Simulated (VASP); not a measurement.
# ZnPt (Cmmm) in VASP: single point with PBEsol

Aim: the single point of ZnPt with PBEsol.

Program: VASP 6.6.1. These are calculated values, not measurements. Logs are shortened: lines on timing, memory, paths and dates and some standing lists are left out, and cuts for length are marked.

## Step 1: The cell of the first run

It takes space group Cmmm (No. 65, orthorhombic). Conventional cell: a = 4.000 Å, b = 4.101 Å, c = 3.510 Å, α = 90.00°, β = 90.00°, γ = 90.00°. Within 3.6 Å of Zn (site symmetry mmm) lie 8 Pt at 2.66 to 2.70 Å and 6 Zn at 2.86 to 3.51 Å. Pt (site symmetry mmm) has 8 Zn at 2.66 to 2.70 Å and 6 Pt at 2.86 to 3.51 Å within 3.6 Å.

## Step 2: Single point, PBEsol (strain +0.0250 x Voigt [0, 0, 0, 0, 0, 1])

Input file INCAR:

```
SYSTEM = ZnPt
PREC = Accurate
ENCUT = 520
EDIFF = 1E-7
ISMEAR = 0
SIGMA = 0.15
LREAL = .False.
LASPH = .True.
NELM = 80
ALGO = Fast
ISIF = 2
LWAVE = .False.
LCHARG = .False.
GGA = PS
NBANDS = 18
```

Input file KPOINTS:

```
regular mesh
0
Gamma
  16 16 14
  0 0 0
```

Input file POSCAR:

```
ZnPt
1.0
    2.8640000000      0.0358000000      0.0000000000
    0.0358000000      2.8640000000      0.0000000000
    0.0000000000      0.0000000000      3.5100000000
Zn Pt
1 1
Direct
    0.5000000000      0.5000000000      0.5000000000
    0.0000000000      0.0000000000      0.0000000000
```

Potentials or basis: VASP PAW PBE potentials, release 64 (Zn, Pt).

Run with:

```bash
> cat potpaw_PBE.64/Zn/POTCAR potpaw_PBE.64/Pt/POTCAR > POTCAR
> mpirun -np 1 vasp_std > vasp.out
```

OUTCAR:

```text
SYSTEM = ZnPt
   PREC = Accurate
   ENCUT = 520
   EDIFF = 1E-7
   ISMEAR = 0
   LREAL = .False.
   LASPH = .True.
   NELM = 80
   ISIF = 2
   GGA = PS

 ion  position               nearest neighbor table
   1  0.500  0.500  0.500-   2 2.66   2 2.66   2 2.66   2 2.66   2 2.70   2 2.70   2 2.70   2 2.70

   2  0.000  0.000  0.000-   1 2.66   1 2.66   1 2.66   1 2.66   1 2.70   1 2.70   1 2.70   1 2.70

  LATTYP: Found a base centered orthorhombic cell.
 ALAT       =     3.9996787971
 B/A-ratio  =     1.0253164557
 C/A-ratio  =     0.8775704695

  Lattice vectors:

 A1 = (  -0.0358000000,  -2.8640000000,   0.0000000000)
 A2 = (   2.8640000000,   0.0358000000,   0.0000000000)
 A3 = (   0.0000000000,   0.0000000000,   3.5100000000)

Analysis of symmetry for initial positions (statically):
=====================================================================
 Subroutine PRICEL returns:
 Original cell was already a primitive cell.

 Routine SETGRP: Setting up the symmetry group for a
 base centered orthorhombic supercell.

 Subroutine GETGRP returns: Found  8 space group operations
 (whereof  8 operations were pure point group operations)
 out of a pool of  8 trial point group operations.

The static configuration has the point symmetry D_2h.

Analysis of symmetry for dynamics (positions and initial velocities):
=====================================================================
 Subroutine PRICEL returns:
 Original cell was already a primitive cell.

 Routine SETGRP: Setting up the symmetry group for a
 base centered orthorhombic supercell.

 Subroutine GETGRP returns: Found  8 space group operations
 (whereof  8 operations were pure point group operations)
 out of a pool of  8 trial point group operations.

The dynamic configuration has the point symmetry D_2h.

 Subroutine INISYM returns: Found  8 space group operations
 (whereof  8 operations are pure point group operations),
 and found     1 'primitive' translations

----------------------------------------------------------------------------------------

                                     Primitive cell

  volume of cell :      28.7863

  direct lattice vectors                    reciprocal lattice vectors
     2.864000000  0.035800000  0.000000000     0.349216576 -0.004365207  0.000000000
     0.035800000  2.864000000  0.000000000    -0.004365207  0.349216576  0.000000000
     0.000000000  0.000000000  3.510000000     0.000000000  0.000000000  0.284900285

  length of vectors
[... 82 lines left out ...]
   EDIFF  = 0.1E-06   stopping-criterion for ELM
   LREAL  =      F    real-space projection
   EDIFFG = 0.1E-05   stopping-criterion for IOM
   NSW    =      0    number of steps for IOM
   IBRION =     -1    ionic relax: 0-MD 1-quasi-New 2-CG
   NFREE  =      0    steps in history (QN), initial steepest desc. (CG)
   ISIF   =      2    stress and relaxation
   ISYM   =      2    0-nonsym 1-usesym 2-fastsym
   POTIM  = 0.5000    time-step for ionic-motion
   TEBEG  =    0.0;   TEEND  =   0.0 temperature during run
   PSTRESS=    0.0 pullay stress
   NELECT =      22.0000    total number of electrons
   NUPDOWN=      -1.0000    fix difference up-down
   EMIN   =  10.00;   EMAX   =-10.00  energy-range for DOS
   EFERMI =   0.00;   METHOD = LEGACY
   ISMEAR =     0;   SIGMA  =   0.15  broadening in eV -4-tet -1-fermi 0-gaus
   EFERMI_NEDOS =   21; number of points for ismear=-14 and -15
   IALGO  =     68    algorithm
   IMIX   =      4    mixing-type and parameters
     AMIX     =   0.40;   BMIX     =  1.00
     AMIX_MAG =   1.60;   BMIX_MAG =  1.00
  volume/ion in A,a.u.               =      14.39        97.13
  Fermi-wavevector in a.u.,A,eV,Ry     =   1.496766  2.828478 30.481255  2.240309
  Thomas-Fermi vector in A             =   2.608740
   LORBIT       =      0    0 simple, 1 ext, 2 COOP (PROOUT), +10 PAW based schemes
   GGA     = PS    functional components
   LHFCALC =     F    Hartree Fock is set to
   AEXX    =    0.0000 exact exchange contribution
   IVDW    =     0    specifies the selected vdW correction
   LEPSILON=     F    determine dielectric tensor
   LRPA    =     F    only Hartree local field effects (RPA)
 non-spin polarized calculation
 RMM-DIIS sequential band-by-band and
 Gauss-broadening in eV      SIGMA  =   0.15
  energy-cutoff  :      520.00
  volume of cell :       28.79
 maximum number of plane-waves:       792
 NGX is ok and might be reduce to    24
   NGX = 11   NGY = 11   NGZ = 13

 number of electron      22.0000010 magnetization

 Free energy of the ion-electron system (eV)
  ---------------------------------------------------
  ext. energy  EPLUGINS =         0.00000000
  ---------------------------------------------------
  free energy    TOTEN  =        -9.66253794 eV

  energy without entropy =       -9.65784133  energy(sigma->0) =       -9.66018964

 E-fermi :   7.1962     XC(G=0): -12.9719

 val. band max:        7.1910651183   @ k =  -0.3125   0.1250   0.4286
 cond. band min:       7.2008734180   @ k =  -0.3125   0.3125   0.5000
 fundamental gap:      0.0098082997
 Fermi energy:         7.1962028494

 k-point     1 :       0.0000    0.0000    0.0000
  band No.  band energies     occupation
      1      -3.1927      2.00000
      2      -0.4734      2.00000
      3      -0.4188      2.00000
      4       0.2943      2.00000
      5       0.3673      2.00000
      6       0.5593      2.00000
[... 481 lines left out ...]
      5       0.3461      2.00000
      6       0.5456      2.00000
[... 10 lines left out ...]
     17      23.3501      0.00000
     18      24.7510      0.00000

 [... further k-points ...]

------------------------ aborting loop because EDIFF is reached ----------------------------------------

  FORCE on cell =-STRESS in cart. coord.  units (eV):
  Direction    XX          YY          ZZ          XY          YZ          ZX
  --------------------------------------------------------------------------------------
  -------------------------------------------------------------------------------------
  Total       -0.9868815     -0.9868815     -0.9273055     -0.2540357      0.0000000      0.0000000
  in kB      -54.9275587    -54.9275587    -51.6116951    -14.1390442      0.0000000      0.0000000
  external PRESSURE =     -53.8222708 kB  Pullay stress =       0.0000000 kB

 VOLUME and BASIS-vectors are now :
 -----------------------------------------------------------------------------
  energy-cutoff  :      520.00
  volume of cell :       28.79
      direct lattice vectors                 reciprocal lattice vectors
     2.864000000  0.035800000  0.000000000     0.349216576 -0.004365207  0.000000000
     0.035800000  2.864000000  0.000000000    -0.004365207  0.349216576  0.000000000
     0.000000000  0.000000000  3.510000000     0.000000000  0.000000000  0.284900285

 POSITION                                       TOTAL-FORCE (eV/Angst)
 -----------------------------------------------------------------------------------
      1.44990      1.44990      1.75500        -0.000000      0.000000      0.000000
      0.00000      0.00000      0.00000         0.000000      0.000000      0.000000
 -----------------------------------------------------------------------------------
    total drift:                                0.000000      0.000000     -0.000000

  FREE ENERGIE OF THE ION-ELECTRON SYSTEM (eV)
  ---------------------------------------------------
  free  energy   TOTEN  =        -9.6625379447 eV

  energy  without entropy=       -9.6578413275  energy(sigma->0) =       -9.66018964
```

OSZICAR:

```text
N       E                     dE             d eps       ncg     rms          rms(c)
DAV:   1     0.119327173134E+03    0.11933E+03   -0.11083E+04 21924   0.164E+03
DAV:   2    -0.451695696934E+01   -0.12384E+03   -0.11719E+03 21424   0.305E+02
DAV:   3    -0.100807304423E+02   -0.55638E+01   -0.55036E+01 23392   0.675E+01
DAV:   4    -0.101339696304E+02   -0.53239E-01   -0.53216E-01 23270   0.579E+00
DAV:   5    -0.101346267167E+02   -0.65709E-03   -0.65707E-03 22844   0.704E-01    0.101E+01
RMM:   6    -0.971095970007E+01    0.42367E+00   -0.84616E-01 22757   0.911E+00    0.536E+00
RMM:   7    -0.967256099673E+01    0.38399E-01   -0.42433E-02 23663   0.195E+00    0.226E+00
RMM:   8    -0.966339029149E+01    0.91707E-02   -0.10998E-02 24453   0.883E-01    0.398E-01
RMM:   9    -0.966259051088E+01    0.79978E-03   -0.28981E-03 26015   0.654E-01    0.122E-01
RMM:  10    -0.966255684596E+01    0.33665E-04   -0.49562E-04 24895   0.225E-01    0.590E-02
RMM:  11    -0.966253627430E+01    0.20572E-04   -0.12827E-04 25262   0.112E-01    0.156E-02
RMM:  12    -0.966253849626E+01   -0.22220E-05   -0.28135E-05 27920   0.353E-02    0.129E-02
RMM:  13    -0.966253810317E+01    0.39309E-06   -0.37545E-06 25088   0.173E-02    0.390E-03
RMM:  14    -0.966253799134E+01    0.11183E-06   -0.13025E-06 24677   0.981E-03    0.138E-03
RMM:  15    -0.966253794470E+01    0.46638E-07   -0.39489E-07 16646   0.410E-03
   1 F= -.96625379E+01 E0= -.96601896E+01  d E =-.469662E-02
```

Run time: 7.6 min. Hardware: 1 thread of Oxide Virtual Turin-like, shared host; peak memory 0.38 GiB.

What came out:

- Free energy: -9.6625 eV
- Pressure: -5.4 GPa
- Band gap on the k mesh: zero (bands 11 and 12 overlap by 4.68 eV)

Stress tensor (GPa, compression positive):
```
-5.49 -1.41  0.00
-1.41 -5.49  0.00
 0.00  0.00 -5.16
```

Caveat: the cell differs from its parent crystal (strain +0.0250 x Voigt [0, 0, 0, 0, 0, 1]); the cell stands under tension; the PAW data sets were made with another functional, which shifts forces and pressure a little; spin-orbit coupling is left out, which moves the levels of the heavy elements.
